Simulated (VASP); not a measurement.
# ZrPt3 (Pm-3m) in VASP: further runs

The runs below take ZrPt3 through single point, with r2SCAN.

Program: VASP 6.6.1. These are calculated values, not measurements. Logs are shortened: lines on timing, memory, paths and dates and some standing lists are left out, and cuts for length are marked.

## Step 1: The cell of the first run

Symmetry: Pm-3m, No. 221, cubic system. Conventional cell: a = 3.940 Å, b = 3.940 Å, c = 3.940 Å, α = 90.00°, β = 90.00°, γ = 90.00°. Zr (site symmetry m-3m) has 12 Pt at 2.79 Å within 3.7 Å. Pt (site symmetry 4/mmm) has 4 Zr at 2.79 Å and 8 Pt at 2.79 Å within 3.7 Å.

## Step 2: Single point, r2SCAN

POSCAR

```
ZrPt3
1.0
    3.9399055300      0.0000000000      0.0000000000
    0.0000000000      3.9399055300      0.0000000000
    0.0000000000      0.0000000000      3.9399055300
Zr Pt
1 3
Direct
    0.0000000000      0.0000000000      0.0000000000
    0.0000000000      0.5000000000      0.5000000000
    0.5000000000      0.0000000000      0.5000000000
    0.5000000000      0.5000000000      0.0000000000
```

INCAR.step1

```
ALGO = Normal ; EDIFF = 1E-4
ENCUT = 520 ; GGA = PE
ISMEAR = -1 ; LASPH = True
LCHARG = False ; LREAL = False
LWAVE = True ; NBANDS = 29
NELM = 100 ; PREC = Accurate
SIGMA = 0.1
```

INCAR.step2

```
ALGO = Normal ; EDIFF = 1E-6
ENCUT = 520 ; ISIF = 2
ISMEAR = -1 ; ISTART = 1
LASPH = True ; LCHARG = False
LMIXTAU = True ; LREAL = False
LWAVE = False ; METAGGA = R2SCAN
NBANDS = 29 ; NELM = 100
PREC = Accurate ; SIGMA = 0.1
```

KPOINTS

```
k-points
0
Gamma
  8 8 8
```

Potentials or basis: VASP PAW PBE potentials, release 64 (Zr_sv, Pt).

The run is started by

```bash
> cat potpaw_PBE.64/Zr_sv/POTCAR potpaw_PBE.64/Pt/POTCAR > POTCAR
> cp INCAR.step1 INCAR
> mpirun -np 1 vasp_std > vasp.out
> cp INCAR.step2 INCAR
> mpirun -np 1 vasp_std > vasp.out
```

OUTCAR:

```text
EDIFF = 1E-6
   ENCUT = 520
   ISIF = 2
   ISMEAR = -1
   ISTART = 1
   LASPH = True
   LREAL = False
   METAGGA = R2SCAN
   NELM = 100
   PREC = Accurate

 ion  position               nearest neighbor table
   1  0.000  0.000  0.000-   2 2.79   3 2.79   4 2.79   2 2.79   3 2.79   2 2.79   4 2.79   2 2.79
                             3 2.79   4 2.79   3 2.79   4 2.79
   2  0.000  0.500  0.500-   1 2.79   3 2.79   4 2.79   1 2.79   4 2.79   1 2.79   3 2.79   1 2.79
                             3 2.79   4 2.79   4 2.79   3 2.79
   3  0.500  0.000  0.500-   1 2.79   2 2.79   4 2.79   1 2.79   4 2.79   2 2.79   4 2.79   4 2.79
                             1 2.79   2 2.79   1 2.79   2 2.79
   4  0.500  0.500  0.000-   1 2.79   2 2.79   3 2.79   2 2.79   3 2.79   1 2.79   3 2.79   3 2.79
                             1 2.79   2 2.79   2 2.79   1 2.79

  LATTYP: Found a simple cubic cell.
 ALAT       =     3.9399055300

  Lattice vectors:

 A1 = (   3.9399055300,   0.0000000000,   0.0000000000)
 A2 = (   0.0000000000,   3.9399055300,   0.0000000000)
 A3 = (   0.0000000000,   0.0000000000,   3.9399055300)

Analysis of symmetry for initial positions (statically):
=====================================================================
 Subroutine PRICEL returns:
 Original cell was already a primitive cell.

 Routine SETGRP: Setting up the symmetry group for a
 simple cubic supercell.

 Subroutine GETGRP returns: Found 48 space group operations
 (whereof 48 operations were pure point group operations)
 out of a pool of 48 trial point group operations.

The static configuration has the point symmetry O_h .

Analysis of symmetry for dynamics (positions and initial velocities):
=====================================================================
 Subroutine PRICEL returns:
 Original cell was already a primitive cell.

 Routine SETGRP: Setting up the symmetry group for a
 simple cubic supercell.

 Subroutine GETGRP returns: Found 48 space group operations
 (whereof 48 operations were pure point group operations)
 out of a pool of 48 trial point group operations.

The dynamic configuration has the point symmetry O_h .

 Subroutine INISYM returns: Found 48 space group operations
 (whereof 48 operations are pure point group operations),
 and found     1 'primitive' translations

----------------------------------------------------------------------------------------

                                     Primitive cell

  volume of cell :      61.1586

  direct lattice vectors                    reciprocal lattice vectors
     3.939905530  0.000000000  0.000000000     0.253813192  0.000000000  0.000000000
     0.000000000  3.939905530  0.000000000     0.000000000  0.253813192  0.000000000
     0.000000000  0.000000000  3.939905530     0.000000000  0.000000000  0.253813192

  length of vectors
     3.939905530  3.939905530  3.939905530     0.253813192  0.253813192  0.253813192

  position of ions in fractional coordinates (direct lattice)
     0.000000000  0.000000000  0.000000000
     0.000000000  0.500000000  0.500000000
     0.500000000  0.000000000  0.500000000
     0.500000000  0.500000000  0.000000000

  ion indices of the primitive-cell ions
   primitive index   ion index
                 1           1
                 2           2
                 3           3
                 4           4

----------------------------------------------------------------------------------------

 KPOINTS: k-points

Automatic generation of k-mesh.
 Grid dimensions read from file:
 generate k-points for:    8    8    8

 Generating k-lattice:

  Cartesian coordinates                     Fractional coordinates (reciprocal lattice)
     0.031726649  0.000000000  0.000000000     0.125000000  0.000000000  0.000000000
     0.000000000  0.031726649  0.000000000     0.000000000  0.125000000  0.000000000
     0.000000000  0.000000000  0.031726649     0.000000000  0.000000000  0.125000000

  Length of vectors
     0.031726649  0.031726649  0.031726649

  Shift w.r.t. Gamma in fractional coordinates (k-lattice)
     0.000000000  0.000000000  0.000000000

 Subroutine IBZKPT returns following result:
 ===========================================

 Found     35 irreducible k-points:

 Following reciprocal coordinates:
            Coordinates               Weight
  0.000000  0.000000  0.000000      1.000000
  0.125000  0.000000  0.000000      6.000000
  0.250000  0.000000  0.000000      6.000000
  0.375000  0.000000  0.000000      6.000000
  0.500000  0.000000  0.000000      3.000000
  0.125000  0.125000  0.000000     12.000000
[... 16 lines left out ...]
  0.375000  0.375000  0.125000     24.000000
  0.500000  0.375000  0.125000     24.000000
 [... further k-points ...]
   k-points           NKPTS =     35   k-points in BZ     NKDIM =     35   number of bands    NBANDS=     29
   number of dos      NEDOS =    301   number of ions     NIONS =      4
   total plane-waves  NPLWV =  27000
   dimension x,y,z NGX =    30 NGY =   30 NGZ =   30
   dimension x,y,z NGXF=    60 NGYF=   60 NGZF=   60
   ions per type =               1   3
   NGX,Y,Z   is equivalent  to a cutoff of  12.66, 12.66, 12.66 a.u.
   NGXF,Y,Z  is equivalent  to a cutoff of  25.32, 25.32, 25.32 a.u.
 SYSTEM =  unknown system
   PREC   = accura    normal or accurate (medium, high low for compatibility)
   ISTART =      1    job   : 0-new  1-cont  2-samecut
   ICHARG =      0    charge: 1-file 2-atom 10-const
   ISPIN  =      1    spin polarized calculation?
   LNONCOLLINEAR =      F non collinear calculations
   LSORBIT =      F    spin-orbit coupling
   LASPH  =      T    aspherical Exc in radial PAW
   ENCUT  =  520.0 eV  38.22 Ry    6.18 a.u.   7.33  7.33  7.33*2*pi/ulx,y,z
   NELM   =    100;   NELMIN=  2; NELMDL=  0     # of ELM steps
   EDIFF  = 0.1E-05   stopping-criterion for ELM
   LREAL  =      F    real-space projection
   EDIFFG = 0.1E-04   stopping-criterion for IOM
   NSW    =      0    number of steps for IOM
   IBRION =     -1    ionic relax: 0-MD 1-quasi-New 2-CG
   NFREE  =      0    steps in history (QN), initial steepest desc. (CG)
   ISIF   =      2    stress and relaxation
   ISYM   =      2    0-nonsym 1-usesym 2-fastsym
   POTIM  = 0.5000    time-step for ionic-motion
   TEBEG  =    0.0;   TEEND  =   0.0 temperature during run
   PSTRESS=    0.0 pullay stress
   NELECT =      42.0000    total number of electrons
   NUPDOWN=      -1.0000    fix difference up-down
   EMIN   =  10.00;   EMAX   =-10.00  energy-range for DOS
   EFERMI =   0.00;   METHOD = LEGACY
   ISMEAR =    -1;   SIGMA  =   0.10  broadening in eV -4-tet -1-fermi 0-gaus
   EFERMI_NEDOS =   21; number of points for ismear=-14 and -15
   IALGO  =     38    algorithm
   IMIX   =      4    mixing-type and parameters
     AMIX     =   0.40;   BMIX     =  1.00
     AMIX_MAG =   1.60;   BMIX_MAG =  1.00
  volume/ion in A,a.u.               =      15.29       103.18
  Fermi-wavevector in a.u.,A,eV,Ry     =   1.444349  2.729424 28.383709  2.086144
  Thomas-Fermi vector in A             =   2.562654
   LORBIT       =      0    0 simple, 1 ext, 2 COOP (PROOUT), +10 PAW based schemes
   METAGGA = R2SCAN    functional components
   LHFCALC =     F    Hartree Fock is set to
   AEXX    =    0.0000 exact exchange contribution
   IVDW    =     0    specifies the selected vdW correction
   LEPSILON=     F    determine dielectric tensor
   LRPA    =     F    only Hartree local field effects (RPA)
 non-spin polarized calculation
  energy-cutoff  :      520.00
  volume of cell :       61.16
 maximum number of plane-waves:      1671
 NGX is ok and might be reduce to    30
   NGX = 15   NGY = 15   NGZ = 15

 number of electron      42.0000007 magnetization

 Free energy of the ion-electron system (eV)
  ---------------------------------------------------
  ext. energy  EPLUGINS =         0.00000000
  ---------------------------------------------------
  free energy    TOTEN  =      -181.50083178 eV

  energy without entropy =     -181.48183121  energy(sigma->0) =     -181.49133150

 E-fermi :  12.9868     XC(G=0): -14.5034

 val. band max:       12.9811297767   @ k =   0.1250   0.1250   0.0000
 cond. band min:      13.1838367330   @ k =   0.5000   0.1250   0.0000
 fundamental gap:      0.2027069563
 Fermi energy:        12.9868145444

 k-point     1 :       0.0000    0.0000    0.0000
  band No.  band energies     occupation
      1     -38.7890      2.00000
      2     -16.1460      2.00000
      3     -16.1460      2.00000
      4     -16.1460      2.00000
      5       2.0804      2.00000
      6       4.7354      2.00000
[... 21 lines left out ...]
     28      17.0908      0.00000
     29      22.5933      0.00000

 k-point     2 :       0.1250    0.0000    0.0000
  band No.  band energies     occupation
      1     -38.7878      2.00000
      2     -16.1656      2.00000
      3     -16.1489      2.00000
      4     -16.1489      2.00000
      5       2.3102      2.00000
      6       4.8621      2.00000
[... 21 lines left out ...]
     28      17.4299      0.00000
     29      20.9047      0.00000

 k-point     3 :       0.2500    0.0000    0.0000
  band No.  band energies     occupation
      1     -38.7851      2.00000
      2     -16.2126      2.00000
      3     -16.1560      2.00000
      4     -16.1560      2.00000
      5       2.9652      2.00000
      6       5.1699      2.00000
[... 21 lines left out ...]
     28      18.6822      0.00000
     29      19.6749      0.00000

 k-point     4 :       0.3750    0.0000    0.0000
  band No.  band energies     occupation
      1     -38.7823      2.00000
      2     -16.2591      2.00000
      3     -16.1631      2.00000
      4     -16.1631      2.00000
      5       3.9084      2.00000
      6       5.4322      2.00000
[... 21 lines left out ...]
     28      20.3053      0.00000
     29      20.3053      0.00000

 k-point     5 :       0.5000    0.0000    0.0000
  band No.  band energies     occupation
      1     -38.7812      2.00000
      2     -16.2781      2.00000
      3     -16.1660      2.00000
      4     -16.1660      2.00000
      5       4.5852      2.00000
      6       5.3839      2.00000
[... 21 lines left out ...]
     28      21.7085      0.00000
     29      21.7085      0.00000
[... 510 lines left out ...]
     28      19.0550      0.00000
     29      20.1064      0.00000

 k-point    22 :       0.5000    0.2500    0.1250
  band No.  band energies     occupation
      1     -38.7793      2.00000
      2     -16.2547      2.00000
      3     -16.2062      2.00000
      4     -16.1783      2.00000
      5       5.0795      2.00000
      6       5.6852      2.00000
[... 21 lines left out ...]
     28      19.0654      0.00000
     29      20.1596      0.00000

 k-point    23 :       0.3750    0.3750    0.1250
  band No.  band energies     occupation
      1     -38.7788      2.00000
      2     -16.2390      2.00000
      3     -16.2240      2.00000
      4     -16.1822      2.00000
      5       5.0205      2.00000
      6       6.0082      2.00000
[... 21 lines left out ...]
     28      18.3648      0.00000
     29      20.7976      0.00000

 k-point    24 :       0.5000    0.3750    0.1250
  band No.  band energies     occupation
      1     -38.7783      2.00000
      2     -16.2418      2.00000
      3     -16.2276      2.00000
      4     -16.1841      2.00000
      5       5.4098      2.00000
      6       5.7360      2.00000
[... 21 lines left out ...]
     28      18.1573      0.00000
     29      21.0471      0.00000

 [... further k-points ...]

------------------------ aborting loop because EDIFF is reached ----------------------------------------

  FORCE on cell =-STRESS in cart. coord.  units (eV):
  Direction    XX          YY          ZZ          XY          YZ          ZX
  --------------------------------------------------------------------------------------
  -------------------------------------------------------------------------------------
  Total        6.8651514      6.8651514      6.8651514      0.0000000     -0.0000000      0.0000000
  in kB      179.8470319    179.8470319    179.8470319      0.0000000     -0.0000000      0.0000000
  external PRESSURE =     179.8470319 kB  Pullay stress =       0.0000000 kB

 VOLUME and BASIS-vectors are now :
 -----------------------------------------------------------------------------
  energy-cutoff  :      520.00
  volume of cell :       61.16
      direct lattice vectors                 reciprocal lattice vectors
     3.939905530  0.000000000  0.000000000     0.253813192  0.000000000  0.000000000
     0.000000000  3.939905530  0.000000000     0.000000000  0.253813192  0.000000000
     0.000000000  0.000000000  3.939905530     0.000000000  0.000000000  0.253813192

 POSITION                                       TOTAL-FORCE (eV/Angst)
 -----------------------------------------------------------------------------------
      0.00000      0.00000      0.00000         0.000000      0.000000      0.000000
      0.00000      1.96995      1.96995         0.000000      0.000000      0.000000
      1.96995      0.00000      1.96995         0.000000      0.000000      0.000000
      1.96995      1.96995      0.00000         0.000000      0.000000      0.000000
 -----------------------------------------------------------------------------------
    total drift:                                0.000000      0.000000     -0.000000

  FREE ENERGIE OF THE ION-ELECTRON SYSTEM (eV)
  ---------------------------------------------------
  free  energy   TOTEN  =      -181.5008317837 eV

  energy  without entropy=     -181.4818312138  energy(sigma->0) =     -181.49133150
```

It took 3 min on 1 thread of Intel Xeon Platinum 8259CL at 2.50GHz (Skylake/Cascade Lake), shared host; peak memory 0.21 GiB.

Results:

```yaml
Free_energy: -181.5008 eV
Pressure: 18.0 GPa
Band_gap_on_the_k_mesh: zero (bands 21 and 22 overlap by 2.03 eV)
```

Levels at points of the mesh, in eV from the Fermi level:
| k point | band 18 | band 19 | band 20 | band 21 | band 22 | band 23 | band 24 | band 25 |
| --- | --- | --- | --- | --- | --- | --- | --- | --- |
| (0.00, 0.00, 0.00) | -0.57 | -0.57 | -0.57 | 1.53 | 1.53 | 1.53 | 2.38 | 2.38 |
| (0.50, 0.00, 0.00) | -3.37 | -3.37 | -2.08 | -0.56 | -0.05 | -0.05 | 1.41 | 1.58 |
| (0.50, 0.50, 0.00) | -3.79 | -3.30 | -3.21 | -2.86 | 0.77 | 0.77 | 1.03 | 1.03 |
| (0.50, 0.50, 0.50) | -1.10 | -1.10 | -1.10 | -0.50 | -0.50 | -0.50 | 1.55 | 1.55 |

Caveat: the cell stands under pressure; the PAW data sets were made with another functional, which shifts forces and pressure a little; spin-orbit coupling is left out, which moves the levels of the heavy elements.

(Part 1 of 3 ends here.)

The gap in the log of VASP goes by the Fermi energy; the results here count the filled bands.